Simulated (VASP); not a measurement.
# BiRh (P6_3/mmc) in VASP: single point with PBEsol

Aim: the single point of BiRh with PBEsol.

Program: VASP 6.6.1. These are calculated values, not measurements. Logs are shortened: lines on timing, memory, paths and dates and some standing lists are left out, and cuts for length are marked.

### 1 Starting point

Symmetry: P6_3/mmc, No. 194, hexagonal system. The conventional cell has a = 4.094 Å, b = 4.094 Å, c = 5.663 Å, α = 90.00°, β = 90.00°, γ = 120.00°. Bi (site symmetry -6m2) has 6 Rh at 2.76 Å as nearest neighbours. Rh (site symmetry -3m) has 6 Bi at 2.76 Å and 2 Rh at 2.83 Å as nearest neighbours.

### 2 Single point, PBEsol, non-collinear spin, zero start, spin-orbit coupling

The input, INCAR:

```
PREC = Accurate ; ENCUT = 520
EDIFF = 1E-7 ; ISMEAR = 1
SIGMA = 0.15 ; LREAL = F
LASPH = T ; NELM = 150
ALGO = Fast ; ISIF = 2
LWAVE = F ; LCHARG = F
LNONCOLLINEAR = T ; MAGMOM = 0 0 0 0 0 0 0 0 0 0 0 0
LORBIT = 11 ; LSORBIT = T
GGA_COMPAT = F ; LORBMOM = T
LMAXMIX = 4 ; GGA = PS
NBANDS = 74
```

The input, KPOINTS:

```
regular mesh
0
Gamma
  6 6 3
```

The input, POSCAR:

```
BiRh
1.0
    4.0940000000      0.0000000000      0.0000000000
   -2.0470000000      3.5455080000      0.0000000000
    0.0000000000      0.0000000000      5.6630000000
Bi Rh
2 2
Direct
    0.3333330000      0.6666670000      0.2500000000
    0.6666670000      0.3333330000      0.7500000000
    0.0000000000      0.0000000000      0.0000000000
    0.0000000000      0.0000000000      0.5000000000
```

Potentials or basis: VASP PAW PBE potentials, release 64 (Bi_d, Rh_pv).

On the command line:

```sh
$ cat potpaw_PBE.64/Bi_d/POTCAR potpaw_PBE.64/Rh_pv/POTCAR > POTCAR
$ mpirun -np 1 vasp_ncl > vasp.out
```

OUTCAR:

```text
PREC = Accurate
   ENCUT = 520
   EDIFF = 1E-7
   ISMEAR = 1
   LREAL = F
   LASPH = T
   NELM = 150
   ISIF = 2
   LNONCOLLINEAR = T
   LORBIT = 11
   LSORBIT = T
   GGA = PS

 ion  position               nearest neighbor table
   1  0.333  0.667  0.250-   3 2.76   4 2.76   3 2.76   4 2.76   3 2.76   4 2.76   2 3.69   2 3.69
                             2 3.69   2 3.69   2 3.69   2 3.69
   2  0.667  0.333  0.750-   3 2.76   4 2.76   3 2.76   4 2.76   3 2.76   4 2.76   1 3.69   1 3.69
                             1 3.69   1 3.69   1 3.69   1 3.69
   3  0.000  0.000  0.000-   1 2.76   2 2.76   1 2.76   2 2.76   2 2.76   1 2.76   4 2.83   4 2.83

   4  0.000  0.000  0.500-   1 2.76   2 2.76   1 2.76   2 2.76   2 2.76   1 2.76   3 2.83   3 2.83

  LATTYP: Found a hexagonal cell.
 ALAT       =     4.0940000000
 C/A-ratio  =     1.3832437714

  Lattice vectors:

 A1 = (   4.0940000000,   0.0000000000,   0.0000000000)
 A2 = (  -2.0470000000,   3.5455080000,   0.0000000000)
 A3 = (   0.0000000000,   0.0000000000,   5.6630000000)

Analysis of symmetry for initial positions (statically):
=====================================================================
 Subroutine PRICEL returns:
 Original cell was already a primitive cell.

 Routine SETGRP: Setting up the symmetry group for a
 hexagonal supercell.

 Subroutine GETGRP returns: Found 24 space group operations
 (whereof 12 operations were pure point group operations)
 out of a pool of 24 trial point group operations.

The static configuration has the point symmetry D_3d.
 The point group associated with its full space group is D_6h.

Analysis of symmetry for dynamics (positions and initial velocities):
=====================================================================
 Subroutine PRICEL returns:
 Original cell was already a primitive cell.

 Routine SETGRP: Setting up the symmetry group for a
 hexagonal supercell.

 Subroutine GETGRP returns: Found 24 space group operations
 (whereof 12 operations were pure point group operations)
 out of a pool of 24 trial point group operations.

The dynamic configuration has the point symmetry D_3d.
 The point group associated with its full space group is D_6h.

Analysis of structural, dynamic, and magnetic symmetry:
=====================================================================
 Subroutine PRICEL returns:
 Original cell was already a primitive cell.

 Routine SETGRP: Setting up the symmetry group for a
 hexagonal supercell.

 Subroutine GETGRP returns: Found 24 space group operations
 (whereof 12 operations were pure point group operations)
 out of a pool of 24 trial point group operations.

The overall configuration has the point symmetry D_3d.
 The point group associated with its full space group is D_6h.

 Subroutine INISYM returns: Found 24 space group operations
 (whereof 12 operations are pure point group operations),
 and found     1 'primitive' translations

----------------------------------------------------------------------------------------

                                     Primitive cell

  volume of cell :      82.2002

  direct lattice vectors                    reciprocal lattice vectors
     4.094000000  0.000000000  0.000000000     0.244259893  0.141023515  0.000000000
    -2.047000000  3.545508000  0.000000000     0.000000000  0.282047030  0.000000000
     0.000000000  0.000000000  5.663000000     0.000000000  0.000000000  0.176584849

  length of vectors
     4.094000000  4.093999997  5.663000000     0.282047029  0.282047030  0.176584849

  position of ions in fractional coordinates (direct lattice)
     0.333333000  0.666667000  0.250000000
     0.666667000  0.333333000  0.750000000
     0.000000000  0.000000000  0.000000000
[... 114 lines left out ...]

 Free energy of the ion-electron system (eV)
  ---------------------------------------------------
  ext. energy  EPLUGINS =         0.00000000
  ---------------------------------------------------
  free energy    TOTEN  =       -27.25478461 eV

  energy without entropy =      -27.26785119  energy(sigma->0) =      -27.25914014

 E-fermi :   9.6745     XC(G=0): -12.0202

 val. band max:        9.5456465810   @ k =   0.3333   0.1667   0.0000
 cond. band min:       9.7537836578   @ k =   0.0000   0.0000   0.0000
 fundamental gap:      0.2081370768
 Fermi energy:         9.6744585904

 k-point     1 :       0.0000    0.0000    0.0000
  band No.  band energies     occupation
      1     -38.7114      1.00000
      2     -38.7114      1.00000
      3     -38.6545      1.00000
      4     -38.6545      1.00000
      5     -35.0486      1.00000
      6     -35.0486      1.00000
[... 1039 lines left out ...]
     71      17.8102      0.00000
     72      17.9007      0.00000
 [bands above 72 left out]

------------------------ aborting loop because EDIFF is reached ----------------------------------------

  FORCE on cell =-STRESS in cart. coord.  units (eV):
  Direction    XX          YY          ZZ          XY          YZ          ZX
  --------------------------------------------------------------------------------------
  -------------------------------------------------------------------------------------
  Total        0.4424173      0.4424173     -0.3720410      0.0000000      0.0000000      0.0000000
  in kB        8.6232262      8.6232262     -7.2515107      0.0000000      0.0000000      0.0000000
  external PRESSURE =       3.3316473 kB  Pullay stress =       0.0000000 kB

 VOLUME and BASIS-vectors are now :
 -----------------------------------------------------------------------------
  energy-cutoff  :      520.00
  volume of cell :       82.20
      direct lattice vectors                 reciprocal lattice vectors
     4.094000000  0.000000000  0.000000000     0.244259893  0.141023515  0.000000000
    -2.047000000  3.545508000  0.000000000     0.000000000  0.282047030  0.000000000
     0.000000000  0.000000000  5.663000000     0.000000000  0.000000000  0.176584849

 POSITION                                       TOTAL-FORCE (eV/Angst)
 -----------------------------------------------------------------------------------
     -0.00000      2.36367      1.41575         0.000000      0.000000     -0.000000
      2.04700      1.18183      4.24725         0.000000     -0.000000      0.000000
      0.00000      0.00000      0.00000        -0.000000      0.000000     -0.000000
      0.00000      0.00000      2.83150        -0.000000      0.000000     -0.000000
 -----------------------------------------------------------------------------------
    total drift:                                0.000000      0.000000      0.000000

  FREE ENERGIE OF THE ION-ELECTRON SYSTEM (eV)
  ---------------------------------------------------
  free  energy   TOTEN  =       -27.2547846135 eV

  energy  without entropy=      -27.2678511939  energy(sigma->0) =      -27.25914014

 orbital moment (x)

 # of ion     p       d       tot
 ----------------------------------------
  1        -0.000   0.000   0.000
  2        -0.000  -0.000  -0.000
  3        -0.000  -0.000  -0.000
  4         0.000   0.000   0.000
 ----------------------------------------
           -0.000  -0.000  -0.000

 orbital moment (y)

 # of ion     p       d       tot
 ----------------------------------------
  1        -0.000   0.000   0.000
  2        -0.000   0.000   0.000
  3        -0.000   0.000  -0.000
  4        -0.000   0.000  -0.000
 ----------------------------------------
           -0.000   0.000   0.000

 orbital moment (z)

 # of ion     p       d       tot
 ----------------------------------------
  1         0.000   0.000   0.000
  2         0.000   0.000   0.000
  3         0.000   0.000   0.000
  4         0.000   0.000   0.000
 ----------------------------------------
            0.000   0.000   0.000

 Spin-Orbit-Coupling matrix elements

 Ion:    1  E_soc:     -1.4316510
 l=   1
     0.0000000    -0.1706956    -0.1756018
    -0.1706956     0.0000000    -0.1706956
    -0.1756018    -0.1706956     0.0000000
 l=   2
     0.0000000    -0.0132487     0.0000000    -0.0132487    -0.0532761
    -0.0132487     0.0000000    -0.0396704    -0.0132209    -0.0132487
     0.0000000    -0.0396704     0.0000000    -0.0396704     0.0000000
    -0.0132487    -0.0132209    -0.0396704     0.0000000    -0.0132487
    -0.0532761    -0.0132487     0.0000000    -0.0132487     0.0000000
 l=   3
     0.0000000     0.0000000     0.0000000     0.0000000     0.0000000     0.0000000     0.0000000
     0.0000000     0.0000000     0.0000000     0.0000000     0.0000000     0.0000000     0.0000000
     0.0000000     0.0000000     0.0000000     0.0000000     0.0000000     0.0000000     0.0000000
     0.0000000     0.0000000     0.0000000     0.0000000     0.0000000     0.0000000     0.0000000
[... 49 lines left out ...]
 l=   2
     0.0000000    -0.0017983     0.0000000    -0.0017983    -0.0070039
    -0.0017983     0.0000000    -0.0064874    -0.0021362    -0.0017983
     0.0000000    -0.0064874     0.0000000    -0.0064874     0.0000000
    -0.0017983    -0.0021362    -0.0064874     0.0000000    -0.0017983
    -0.0070039    -0.0017983     0.0000000    -0.0017983     0.0000000
 l=   3
     0.0000000     0.0000000     0.0000000     0.0000000     0.0000000     0.0000000     0.0000000
     0.0000000     0.0000000     0.0000000     0.0000000     0.0000000     0.0000000     0.0000000
     0.0000000     0.0000000     0.0000000     0.0000000     0.0000000     0.0000000     0.0000000
     0.0000000     0.0000000     0.0000000     0.0000000     0.0000000     0.0000000     0.0000000
     0.0000000     0.0000000     0.0000000     0.0000000     0.0000000     0.0000000     0.0000000
     0.0000000     0.0000000     0.0000000     0.0000000     0.0000000     0.0000000     0.0000000
     0.0000000     0.0000000     0.0000000     0.0000000     0.0000000     0.0000000     0.0000000

 total charge

# of ion       s       p       d       tot
------------------------------------------
    1        1.430   1.470   9.985  12.884
    2        1.430   1.470   9.985  12.884
    3        0.334   6.212   7.359  13.905
    4        0.334   6.212   7.359  13.905
--------------------------------------------------
tot          3.527  15.363  34.688  53.578

 magnetization (x)

# of ion       s       p       d       tot
------------------------------------------
    1        0.000  -0.000   0.000  -0.000
    2        0.000  -0.000   0.000  -0.000
    3        0.000  -0.000  -0.000  -0.000
    4        0.000   0.000   0.000   0.000
--------------------------------------------------
tot          0.000  -0.000  -0.000  -0.000

 magnetization (y)

# of ion       s       p       d       tot
------------------------------------------
    1       -0.000   0.000   0.000   0.000
    2        0.000   0.000   0.000   0.000
    3        0.000   0.000  -0.000   0.000
    4        0.000   0.000   0.000   0.000
--------------------------------------------------
tot          0.000   0.000  -0.000   0.000

 magnetization (z)

# of ion       s       p       d       tot
------------------------------------------
    1        0.000   0.000   0.000   0.000
    2        0.000   0.000   0.000   0.000
    3        0.000   0.000   0.000   0.000
    4        0.000   0.000   0.000   0.000
--------------------------------------------------
tot          0.000   0.000   0.000   0.000
```

Wall time 3.4 min (1 thread of Intel Xeon Platinum 8488C (Sapphire Rapids), shared host); peak memory 0.4 GiB.

Results:

```
Free energy                                           : -27.2548 eV
Pressure                                              : 0.3 GPa
Net moment                                            : 0.00 μB per cell
Valence electrons inside the program's atomic spheres : Bi 12.88; Rh 13.90
```

Moments on the atoms (μB; x, y, z):
```
Bi  0.00 0.00 0.00
Bi  0.00 0.00 0.00
Rh  0.00 0.00 0.00
Rh  0.00 0.00 0.00
```

Caveat: the k mesh is coarse (spacing up to 0.37 Å⁻¹), so the values aren't converged; the PAW data sets were made with another functional, which shifts forces and pressure a little.
